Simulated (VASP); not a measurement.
# Ti3Ga (Fm-3m) in VASP: a series of runs, part 2 of 2

VASP 6.6.1. Earlier steps stand in the parts before.

### 5 Single point, PBEsol

This run uses another cell than the first one, of 16.35 Å³/atom.

File INCAR:

```
SYSTEM = Ti3Ga
PREC = Accurate
ENCUT = 520
EDIFF = 1E-6
ISMEAR = -1
SIGMA = 0.1
LREAL = .False.
LASPH = .True.
NELM = 80
ALGO = Normal
ISIF = 2
LWAVE = .False.
LCHARG = .True.
GGA = PS
LELF = .True.
LVHAR = .True.
NBANDS = 32
```

File KPOINTS:

```
Automatic mesh
0
Gamma
  6 6 6
  0 0 0
```

File POSCAR:

```
Ti3Ga
1.0
    0.0000000000      3.1977000000      3.1977000000
    3.1977000000      0.0000000000      3.1977000000
    3.1977000000      3.1977000000      0.0000000000
Ti Ga
3 1
Direct
    0.7500000000      0.7500000000      0.7500000000
    0.0000000000      0.0000000000      0.0000000000
    0.2500000000      0.2500000000      0.2500000000
    0.5000000000      0.5000000000      0.5000000000
```

Potentials or basis: VASP PAW PBE potentials, release 64 (Ti_sv, Ga_d).

Launch:

```bash
cat potpaw_PBE.64/Ti_sv/POTCAR potpaw_PBE.64/Ga_d/POTCAR > POTCAR
mpirun -np 1 vasp_std > vasp.out
```

OUTCAR:

```text
SYSTEM = Ti3Ga
   PREC = Accurate
   ENCUT = 520
   EDIFF = 1E-6
   ISMEAR = -1
   LREAL = .False.
   LASPH = .True.
   NELM = 80
   ISIF = 2
   GGA = PS

 ion  position               nearest neighbor table
   1  0.750  0.750  0.750-   4 2.77   4 2.77   4 2.77   2 2.77   2 2.77   2 2.77   4 2.77   2 2.77

   2  0.000  0.000  0.000-   1 2.77   1 2.77   1 2.77   3 2.77   3 2.77   3 2.77   3 2.77   1 2.77

   3  0.250  0.250  0.250-   2 2.77   2 2.77   2 2.77   4 2.77   4 2.77   4 2.77   4 2.77   2 2.77

   4  0.500  0.500  0.500-   3 2.77   3 2.77   3 2.77   1 2.77   1 2.77   1 2.77   3 2.77   1 2.77

  LATTYP: Found a face centered cubic cell.
 ALAT       =     6.3954000000

  Lattice vectors:

 A1 = (   0.0000000000,   3.1977000000,   3.1977000000)
 A2 = (   3.1977000000,   0.0000000000,   3.1977000000)
 A3 = (   3.1977000000,   3.1977000000,   0.0000000000)

Analysis of symmetry for initial positions (statically):
=====================================================================
 Subroutine PRICEL returns:
 Original cell was already a primitive cell.

 Routine SETGRP: Setting up the symmetry group for a
 face centered cubic supercell.

 Subroutine GETGRP returns: Found 48 space group operations
 (whereof 48 operations were pure point group operations)
 out of a pool of 48 trial point group operations.

The static configuration has the point symmetry O_h .

Analysis of symmetry for dynamics (positions and initial velocities):
=====================================================================
 Subroutine PRICEL returns:
 Original cell was already a primitive cell.

 Routine SETGRP: Setting up the symmetry group for a
 face centered cubic supercell.

 Subroutine GETGRP returns: Found 48 space group operations
 (whereof 48 operations were pure point group operations)
[... 113 lines left out ...]
   EFERMI_NEDOS =   21; number of points for ismear=-14 and -15
   IALGO  =     38    algorithm
   IMIX   =      4    mixing-type and parameters
     AMIX     =   0.40;   BMIX     =  1.00
     AMIX_MAG =   1.60;   BMIX_MAG =  1.00
  volume/ion in A,a.u.               =      16.35       110.33
  Fermi-wavevector in a.u.,A,eV,Ry     =   1.486937  2.809903 30.082219  2.210981
  Thomas-Fermi vector in A             =   2.600160
   LORBIT       =      0    0 simple, 1 ext, 2 COOP (PROOUT), +10 PAW based schemes
   GGA     = PS    functional components
   LHFCALC =     F    Hartree Fock is set to
   AEXX    =    0.0000 exact exchange contribution
   IVDW    =     0    specifies the selected vdW correction
   LEPSILON=     F    determine dielectric tensor
   LRPA    =     F    only Hartree local field effects (RPA)
 non-spin polarized calculation
  energy-cutoff  :      520.00
  volume of cell :       65.39
 maximum number of plane-waves:      1807
 NGX is ok and might be reduce to    36
   NGX = 17   NGY = 17   NGZ = 17

 number of electron      49.0000020 magnetization

 Free energy of the ion-electron system (eV)
  ---------------------------------------------------
  ext. energy  EPLUGINS =         0.00000000
  ---------------------------------------------------
  free energy    TOTEN  =       -29.27830729 eV

  energy without entropy =      -29.06039492  energy(sigma->0) =      -29.16935110

 E-fermi :   8.0953     XC(G=0): -11.9190

 val. band max:        8.0904411152   @ k =  -0.3333   0.5000   0.1667
 cond. band min:       8.1126063257   @ k =  -0.3333   0.1667   0.0000
 fundamental gap:      0.0221652105
 Fermi energy:         8.0952655771

 k-point     1 :       0.0000    0.0000    0.0000
  band No.  band energies     occupation
      1     -48.2894      2.00000
      2     -48.2205      2.00000
      3     -47.8965      2.00000
      4     -24.6799      2.00000
      5     -24.6799      2.00000
      6     -24.6799      2.00000
[... 549 lines left out ...]
     31      10.6149      0.00000
     32      10.6844      0.00000

------------------------ aborting loop because EDIFF is reached ----------------------------------------

  FORCE on cell =-STRESS in cart. coord.  units (eV):
  Direction    XX          YY          ZZ          XY          YZ          ZX
  --------------------------------------------------------------------------------------
  -------------------------------------------------------------------------------------
  Total       -1.8351415     -1.8351415     -1.8351415     -0.0000000     -0.0000000      0.0000000
  in kB      -44.9611060    -44.9611060    -44.9611060     -0.0000000     -0.0000000      0.0000000
  external PRESSURE =     -44.9611060 kB  Pullay stress =       0.0000000 kB

 VOLUME and BASIS-vectors are now :
 -----------------------------------------------------------------------------
  energy-cutoff  :      520.00
  volume of cell :       65.39
      direct lattice vectors                 reciprocal lattice vectors
     0.000000000  3.197700000  3.197700000    -0.156362385  0.156362385  0.156362385
     3.197700000  0.000000000  3.197700000     0.156362385 -0.156362385  0.156362385
     3.197700000  3.197700000  0.000000000     0.156362385  0.156362385 -0.156362385

 POSITION                                       TOTAL-FORCE (eV/Angst)
 -----------------------------------------------------------------------------------
      4.79655      4.79655      4.79655         0.000000      0.000000      0.000000
      0.00000      0.00000      0.00000         0.000000      0.000000      0.000000
      1.59885      1.59885      1.59885        -0.000000     -0.000000     -0.000000
      3.19770      3.19770      3.19770         0.000000      0.000000      0.000000
 -----------------------------------------------------------------------------------
    total drift:                                0.000000      0.000000      0.000000

  FREE ENERGIE OF THE ION-ELECTRON SYSTEM (eV)
  ---------------------------------------------------
  free  energy   TOTEN  =       -29.2783072896 eV

  energy  without entropy=      -29.0603949176  energy(sigma->0) =      -29.16935110
```

stdout:

```text
POSCAR found type information on POSCAR TiGa
 POSCAR found :  2 types and       4 ions
 scaLAPACK will be used
 -----------------------------------------------------------------------------
|                                                                             |
|                                                                             |
|     You enforced a specific xc type in the INCAR file but a different       |
|     I HOPE YOU KNOW WHAT YOU ARE DOING!                                     |
|                                                                             |
 -----------------------------------------------------------------------------

 LDA part: xc-table for (Slater+PW92), standard interpolation
 POSCAR, INCAR and KPOINTS ok, starting setup
 FFT: planning ... GRIDC
 FFT: planning ... GRID_SOFT
 FFT: planning ... GRID
 WAVECAR not read
 entering main loop
```

It took 75 s on 1 thread of Intel Xeon 8259CL, shared host; peak memory 0.21 GiB.

Results:

```
Free energy            : -29.2783 eV
Pressure               : -4.5 GPa
Band gap on the k mesh : zero (an odd number of electrons rules out a gap without spin polarisation)
```

Caveat: the cell stands under tension; the PAW data sets were made with another functional, which shifts forces and pressure a little.

### 6 Single point, PBEsol

This run uses another cell than the first one, of 16.78 Å³/atom.

File INCAR:

```
PREC = Accurate
ENCUT = 520
EDIFF = 1E-6
ISMEAR = -1
SIGMA = 0.1
LREAL = F
LASPH = T
NELM = 100
ALGO = Normal
ISIF = 2
LWAVE = F
LCHARG = T
GGA = PS
LELF = T
LVHAR = T
NBANDS = 32
```

File KPOINTS:

```
Automatic mesh
0
Gamma
  6 6 6
```

File POSCAR:

```
Ti3Ga
1.0
    0.0000000000      3.2258750200      3.2258750200
    3.2258750200      0.0000000000      3.2258750200
    3.2258750200      3.2258750200      0.0000000000
Ti Ga
3 1
Direct
    0.7500000000      0.7500000000      0.7500000000
    0.0000000000      0.0000000000      0.0000000000
    0.2500000000      0.2500000000      0.2500000000
    0.5000000000      0.5000000000      0.5000000000
```

Potentials or basis: VASP PAW PBE potentials, release 64 (Ti_sv, Ga_d).

Launch:

```bash
cat potpaw_PBE.64/Ti_sv/POTCAR potpaw_PBE.64/Ga_d/POTCAR > POTCAR
mpirun -np 1 vasp_std > vasp.out
```

Wall time 62 s (1 thread of Intel Xeon 8259CL, shared host); peak memory 0.21 GiB.

It converged, with:

- Free energy: -29.2153 eV
- Pressure: -7.1 GPa
- Band gap on the k mesh: zero (an odd number of electrons rules out a gap without spin polarisation)

Levels at points of the mesh, in eV from the Fermi level:
| k point | band 20 | band 21 | band 22 | band 23 | band 24 | band 25 | band 26 | band 27 | band 28 | band 29 |
| --- | --- | --- | --- | --- | --- | --- | --- | --- | --- | --- |
| (0.00, 0.00, 0.00) | -1.83 | -1.83 | -1.50 | -1.50 | 0.05 | 0.05 | 0.05 | 2.41 | 2.41 | 2.41 |
| (0.50, 0.00, 0.00) | -1.99 | -1.99 | -0.43 | -0.35 | -0.35 | 0.06 | 0.06 | 0.92 | 1.11 | 1.11 |
| (0.50, 0.50, 0.00) | -1.85 | -1.78 | -0.80 | -0.80 | -0.16 | -0.09 | -0.09 | 1.14 | 1.14 | 1.26 |

Caveat: the cell stands under tension; the PAW data sets were made with another functional, which shifts forces and pressure a little.

### 7 Summary

```csv
cell,gap on the mesh (eV),pressure (GPa)
"a = 4.398 Å, angles 60.0°, 4 atoms",none,5.9
"a = 4.440 Å, angles 60.0°, 4 atoms",none,1.9
"a = 4.482 Å, angles 60.0°, 4 atoms",none,-1.5
"a = 4.522 Å, angles 60.0°, 4 atoms",none,-4.5
"a = 4.562 Å, angles 60.0°, 4 atoms",none,-7.1
```

Alike in all rows: task single point; level PBEsol; potentials or basis VASP PAW PBE potentials, release 64 (Ti_sv, Ga_d); no spin polarisation; k mesh 6 × 6 × 6; cutoff (eV) 520; smearing fermi-dirac 0.1 eV.

Caveats: the PAW data sets were made with another functional, which shifts forces and pressure a little; the cell stands under tension (at least some runs); the cell stands under pressure (at least some runs).

Absolute energies hang on the potentials; compare differences alone.
